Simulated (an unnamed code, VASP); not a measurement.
# Cross-check of CsI between VASP and the unnamed code, part 2 of 2

One calculation is typed for both programs; each brings its own data sets and cutoff. How far apart do they land?

VASP 6.6.1 and the unnamed code.

So far. Step 2 (VASP: band structure, LDA): The run ends at a pressure of -1.37 GPa.

### Step 6. VASP: band structure, PBE

Level of this step: PBE; plane waves and PAW (Cs_sv, I) (VASP).

The same cell, functional, mesh and smearing now go to VASP, with its own data sets and cutoff.

INCAR reads:

```
SYSTEM = CsI
PREC = Accurate
ENCUT = 350
EDIFF = 1E-06
NELM = 100
ISMEAR = 0
SIGMA = 0.03
LREAL = .FALSE.
ALGO = Normal
GGA = PE
NBANDS = 20
LORBIT = 11
LWAVE = .FALSE.
LCHARG = .FALSE.
KPAR = 4
```

POSCAR reads:

```
CsI
1.0
    4.5667000000      0.0000000000      0.0000000000
    0.0000000000      4.5667000000      0.0000000000
    0.0000000000      0.0000000000      4.5667000000
Cs I
1 1
Direct
    0.0000000000      0.0000000000      0.0000000000
    0.5000000000      0.5000000000      0.5000000000
```

KPOINTS reads:

```
Automatic mesh
0
Gamma
6 6 6
0 0 0
```

KPOINTS_OPT reads:

```
Line mode
10
Line-mode
Reciprocal
  0.00000000   0.00000000   0.00000000 GAMMA
  0.00000000   0.50000000   0.00000000 X

  0.00000000   0.50000000   0.00000000 X
  0.50000000   0.50000000   0.00000000 M

  0.50000000   0.50000000   0.00000000 M
  0.00000000   0.00000000   0.00000000 GAMMA

  0.00000000   0.00000000   0.00000000 GAMMA
  0.50000000   0.50000000   0.50000000 R

  0.50000000   0.50000000   0.50000000 R
  0.00000000   0.50000000   0.00000000 X

  0.50000000   0.50000000   0.00000000 M
  0.50000000   0.50000000   0.50000000 R
```

Potentials, in the order of the species: Cs_sv and I (PBE family, release 64).

The run is started by

```bash
$ mpirun -np 4 vasp_std
```

Numbers of over 12 decimals in the logs are rounded to 6 here.

The log of the run:

```text
[banner, memory and clock lines left out]
running    4 mpi-ranks, on    1 nodes
[...]
LDA part: xc-table for (Slater+PW92), standard interpolation
 POSCAR, INCAR and KPOINTS ok, starting setup
[...]
entering main loop
       N       E                     dE             d eps       ncg     rms          rms(c)
DAV:   1     0.678884135430E+02    0.67888E+02   -0.48002E+03   800   0.492E+02
DAV:   2    -0.987324052110E-01   -0.67987E+02   -0.63352E+02  1060   0.107E+02
DAV:   3    -0.549729050180E+01   -0.53986E+01   -0.53761E+01   996   0.309E+01
DAV:   4    -0.556637639538E+01   -0.69086E-01   -0.69079E-01  1076   0.412E+00
[...]
DAV:  11    -0.542719314143E+01    0.17545E-04   -0.29083E-05   912   0.206E-02    0.152E-02
DAV:  12    -0.542719445580E+01   -0.13144E-05   -0.51678E-06   892   0.996E-03    0.105E-02
DAV:  13    -0.542719396247E+01    0.49332E-06   -0.57695E-07   740   0.373E-03
   1 F= -.54271940E+01 E0= -.54271940E+01  d E =-.126168E-24
 Start KPOINTS_OPT (optional k-point list driver)
k-point batch [1-20\60]
       N       E                     dE             ncg
DAV:   1    -0.423366820618E+03   -0.50444E+04      800
DAV:   2    -0.179089386186E+04   -0.13675E+04     1028
DAV:   3    -0.189758353290E+04   -0.10669E+03     1000
DAV:   4    -0.189893022284E+04   -0.13467E+01     1016
DAV:   5    -0.189893991406E+04   -0.96912E-02      924
DAV:   6    -0.189894021549E+04   -0.30143E-03     1096
DAV:   7    -0.189894021879E+04   -0.32910E-05      824
DAV:   8    -0.189894021890E+04   -0.11134E-06      668
[...]
k-point batch [41-60\60]
       N       E                     dE             ncg
DAV:   1    -0.578429340545E+03   -0.83908E+04      800
DAV:   2    -0.186110737633E+04   -0.12827E+04     1084
DAV:   3    -0.195715565495E+04   -0.96048E+02     1024
DAV:   4    -0.195834266291E+04   -0.11870E+01     1120
DAV:   5    -0.195834706017E+04   -0.43973E-02      988
DAV:   6    -0.195834718242E+04   -0.12224E-03     1144
DAV:   7    -0.195834718345E+04   -0.10362E-05      876
DAV:   8    -0.195834718348E+04   -0.32779E-07      624
```

Hardware: 4 MPI ranks of AMD EPYC 7R43 (Zen 3), shared host.

Parts of OUTCAR (step 6):

```text
  Total        0.4568750      0.4568750      0.4568750      0.0000000      0.0000000      0.0000000
  in kB        7.6860022      7.6860022      7.6860022      0.0000000      0.0000000      0.0000000
  external PRESSURE =       7.6860022 kB  Pullay stress =       0.0000000 kB

  FREE ENERGIE OF THE ION-ELECTRON SYSTEM (eV)
  ---------------------------------------------------
  free  energy   TOTEN  =        -5.4271939625 eV

  energy  without entropy=       -5.4271939625  energy(sigma->0) =       -5.42719396

[... 3 parts as in an earlier step ...]

[... 1 further part left out ...]
[key lines of the parts left out:]
E-fermi :   1.0234
```

The run ends at a pressure of 0.77 GPa.

### Step 7. Side by side

What differs besides the data sets and the points named for the pairs above, as far as they apply: VASP leaves aspherical gradient terms in its spheres out (LASPH is not set), the unnamed code keeps them. Total energies have different zeros and are not compared.

Both answers:

```tsv
quantity	unnamed code	VASP	difference
pressure (GPa)	0.75	0.77	-0.01
gap over the path points (eV)	3.890	3.876	+0.014
```

Levels at points of the path, from each program's valence-band top (eV; 4 filled, then empty):

```tsv
k (reciprocal lattice)	unnamed code	VASP
0.000 0.000 0.000	-7.07 -0.09 -0.09 -0.09 3.89 4.20 4.20	-7.09 -0.09 -0.09 -0.09 3.88 4.18 4.18
0.000 0.111 0.000	-7.07 -0.32 -0.10 -0.10 4.17 4.27 4.47	-7.08 -0.32 -0.11 -0.11 4.16 4.25 4.46
0.000 0.222 0.000	-7.05 -0.81 -0.15 -0.15 4.49 4.81 5.22	-7.07 -0.81 -0.15 -0.15 4.47 4.80 5.22
0.000 0.333 0.000	-7.03 -1.26 -0.20 -0.20 4.82 5.63 6.10	-7.04 -1.27 -0.20 -0.20 4.80 5.62 6.10
0.000 0.444 0.000	-7.01 -1.52 -0.23 -0.23 5.15 6.36 6.68	-7.03 -1.53 -0.24 -0.24 5.14 6.35 6.67
0.000 0.500 0.000	-7.01 -1.55 -0.24 -0.24 5.21 6.50 6.74	-7.03 -1.56 -0.24 -0.24 5.20 6.49 6.73
0.111 0.500 0.000	-7.00 -1.47 -0.33 -0.21 5.26 6.21 6.58	-7.02 -1.48 -0.33 -0.22 5.25 6.21 6.58
0.222 0.500 0.000	-6.99 -1.27 -0.53 -0.14 5.07 5.66 6.76	-7.01 -1.28 -0.54 -0.15 5.06 5.65 6.77
0.333 0.500 0.000	-6.98 -1.03 -0.73 -0.06 4.62 5.21 6.42	-7.00 -1.04 -0.73 -0.07 4.60 5.20 6.40
0.444 0.500 0.000	-6.97 -0.88 -0.84 -0.01 4.30 4.97 6.15	-6.99 -0.88 -0.85 -0.01 4.29 4.95 6.13
```

Among the levels compared at these points, filled levels agree within 19 meV and empty ones within 18 meV. The unnamed code's pressure holds a Pulay correction of 0.01 GPa; VASP's holds none.

### Step 8. The unnamed code: dielectric response, LDA

The response to a field tests empty states and converges slowly with the mesh.

The cell is taken from a series of VASP runs on this material, whose earlier steps may have relaxed, scaled or displaced it; both programs get it as it stands.

input.yaml reads:

```yaml
crystal:
  lattice:
    - [4.5667, 0.0, 0.0]
    - [0.0, 4.5667, 0.0]
    - [0.0, 0.0, 4.5667]
  atoms:
    - { symbol: Cs, position: [0.0, 0.0, 0.0] }
    - { symbol: I, position: [0.5, 0.5, 0.5] }
hamiltonian:
  xc: lda
  pseudopotentials: { kind: paw }
kpoints:
  mp_grid: { grid: [6, 6, 6] }
scf:
  occupations: { method: fixed }
dielectric:
  method: response
```

The run is started by

```bash
$ dft run input.yaml --threads 2 --pin off --max-ram 4608MiB --backend cpu --events-out ev --progress --plain --runs-dir out
```

The log of the run:

```text
[...]
Crystal: 2 atoms, lattice volume = 95.237 Å³
Basis set: ecut = 420 eV, 1863 PW (Γ), exchange–correlation on 64×64×64 points (8 copies of the dense FFT grid, shifted against one another)
Bands: 17, of which v1, the nominal top of the filled ones, is band 13 counted from 1 (12 counted from 0)
Symmetry: 48 space group operations
k-points: 40 of 216 (irreducible under 8 space group operations, time reversal used)
[...]
site 0:
         1.31865   -0.00000    0.00000
         0.00000    1.31865    0.00000
        -0.00000    0.00000    1.31865
    site 1:
        -1.31865    0.00000    0.00000
        -0.00000   -1.31865    0.00000
         0.00000    0.00000   -1.31865
  Z* charge neutrality: 3.692e-3 e pre-enforcement
  solved inside a basis spanned on kpoints, on 6×6×6 k-points, its susceptibility summed on 10×10×10: ε∞ is read to err by 8.5e-3, Z* by 2.0e-2 e (field_mesh: kpoints solves on kpoints); Z* is corrected for what the basis lacks
[key lines of the parts left out:]
SCF converged after 8 iterations
Free energy (F): -12863.855260 eV
Fermi energy:    3.698263 eV
```

Run time: 29 s. Hardware: 2 threads of Arm Neoverse N1, shared host; peak memory 0.54 GiB; 55 s of CPU time.

### Step 9. VASP: dielectric response, LDA

The same cell, functional (in two slightly different forms) and mesh now go to VASP, with its own data sets and cutoff.

INCAR reads:

```
SYSTEM = CsI
PREC = Accurate
ENCUT = 350
EDIFF = 1E-08
NELM = 100
ISMEAR = 0
SIGMA = 0.01
LREAL = .FALSE.
ALGO = Normal
GGA = CA
NBANDS = 14
LORBIT = 11
LWAVE = .FALSE.
LCHARG = .FALSE.
KPAR = 4
LEPSILON = .TRUE.
```

POSCAR is that of step 6.

KPOINTS is that of step 6.

Potentials, in the order of the species: Cs_sv and I (LDA family, release 64).

The run is started by

```bash
$ mpirun -np 4 vasp_std
```

The log of the run:

```text
[... set-up lines as in an earlier step ...]
 entering main loop
       N       E                     dE             d eps       ncg     rms          rms(c)
DAV:   1     0.713030170424E+02    0.71303E+02   -0.49494E+03   560   0.702E+02
DAV:   2    -0.308990006217E+00   -0.71612E+02   -0.66872E+02   816   0.134E+02
DAV:   3    -0.620890304833E+01   -0.58999E+01   -0.58759E+01   758   0.415E+01
DAV:   4    -0.629121441000E+01   -0.82311E-01   -0.82304E-01   710   0.613E+00
[...]
DAV:  12    -0.614228860302E+01    0.13838E-05   -0.48529E-06   644   0.128E-02    0.212E-03
DAV:  13    -0.614228862183E+01   -0.18809E-07   -0.24451E-07   650   0.272E-03    0.394E-04
DAV:  14    -0.614228862560E+01   -0.37727E-08   -0.10173E-08   502   0.581E-04
   1 F= -.61422886E+01 E0= -.61422886E+01  d E =-.368422E-14
 Linear response reoptimize wavefunctions to high precision
DAV:   1    -0.614228862399E+01    0.16065E-08   -0.38937E-09   656   0.305E-04
DAV:   2    -0.614228862401E+01   -0.21600E-10   -0.16183E-10   334   0.737E-05
 Linear response G [H, r] |phi>, progress :
  Direction:   1
[...]
RMM:  14    -0.703958853736E+00   -0.17654E-06   -0.14912E-09   539   0.285E-05    0.320E-05
RMM:  15    -0.703958996695E+00   -0.14296E-06   -0.16972E-09   428   0.299E-05    0.318E-06
 change of polarisation eV/A/(eV/A) component  2 :    -0.054     1.280     0.087
 dielectric tensor                  component  2 :    -0.103     3.432     0.166
 Linear response to external field, progress :
  Direction:   3
       N       E                     dE             d eps       ncg     rms          rms(c)
RMM:   1    -0.756986415145E+00   -0.75699E+00   -0.19204E+00  2379   0.304E+00
RMM:   2    -0.755544769860E+00    0.14416E-02   -0.15328E-02  1891   0.538E-01    0.179E+00
RMM:   3    -0.674783048424E+00    0.80762E-01   -0.10433E-01  1791   0.131E+00    0.857E-01
RMM:   4    -0.686532659145E+00   -0.11750E-01   -0.92719E-02  1801   0.120E+00    0.193E-01
[...]
RMM:  13    -0.703958686463E+00    0.13624E-05    0.23111E-08  1387   0.855E-05    0.946E-05
RMM:  14    -0.703958852761E+00   -0.16630E-06    0.19214E-09   532   0.275E-05    0.320E-05
RMM:  15    -0.703958992326E+00   -0.13957E-06    0.23709E-09   416   0.287E-05    0.268E-06
 change of polarisation eV/A/(eV/A) component  3 :     0.015     0.018     1.280
 dielectric tensor                  component  3 :     0.029     0.034     3.432
 Born effective charges drift removed
```

Parts of OUTCAR (step 9):

```text
  Total       -0.8131134     -0.8131134     -0.8131134      0.0000000      0.0000000      0.0000000
  in kB      -13.6789967    -13.6789967    -13.6789967      0.0000000      0.0000000      0.0000000
  external PRESSURE =     -13.6789967 kB  Pullay stress =       0.0000000 kB

 MACROSCOPIC STATIC DIELECTRIC TENSOR (including local field effects in DFT)
 ------------------------------------------------------
           3.432468     0.000000     0.000000
           0.000000     3.432468     0.000000
           0.000000    -0.000000     3.432468
 ------------------------------------------------------

[... 2 parts as in an earlier step ...]

[... 1 further part left out ...]
```

Energies printed during the response cycles are not total energies of the cell.

### Step 10. Differences

What differs besides the data sets and the points named for the pairs above, as far as they apply: VASP's response is taken on the typed mesh, the unnamed code refines its own for the field response alone. Total energies have different zeros and are not compared.

The two programs side by side:

```tsv
quantity	unnamed code	VASP	difference
ε∞ xx	3.42	3.43	-0.29 %
ε∞ yy	3.42	3.43	-0.29 %
ε∞ zz	3.42	3.43	-0.29 %
Born charge of Cs1 (mean of the diagonal) (e)	1.32	1.32	0.00
Born charge of I2 (mean of the diagonal) (e)	-1.32	-1.32	0.00
```

### Step 11. What came out

```
difference in gap over the path points (band structure, LDA) : -0.0073 eV
difference in gap over the path points (band structure, PBE) : 0.014 eV
difference in ε∞ xx (dielectric response, LDA)               : -0.29 %
```

**Reading.** The difference in gap over the path points is 0.014 eV (band structure, PBE), within the 0.08 eV picked in this series as the mark of a large difference. 2 further runs of this series are not shown here. How closely two codes agree says nothing of how well the functional describes the real material.

[Lines on the potential files, build, host, timing and source positions are cut from VASP's logs without a mark.]

[Logs are printed without paths, hosts, clocks, repeated set-up lines and the standing remarks that a program may print on its own settings, such as how far it seeks lower states.]

[Hosts, paths, dates, database ids (printed as entryN), source tags and the programs' standing remarks are cut or masked in the printed files.]
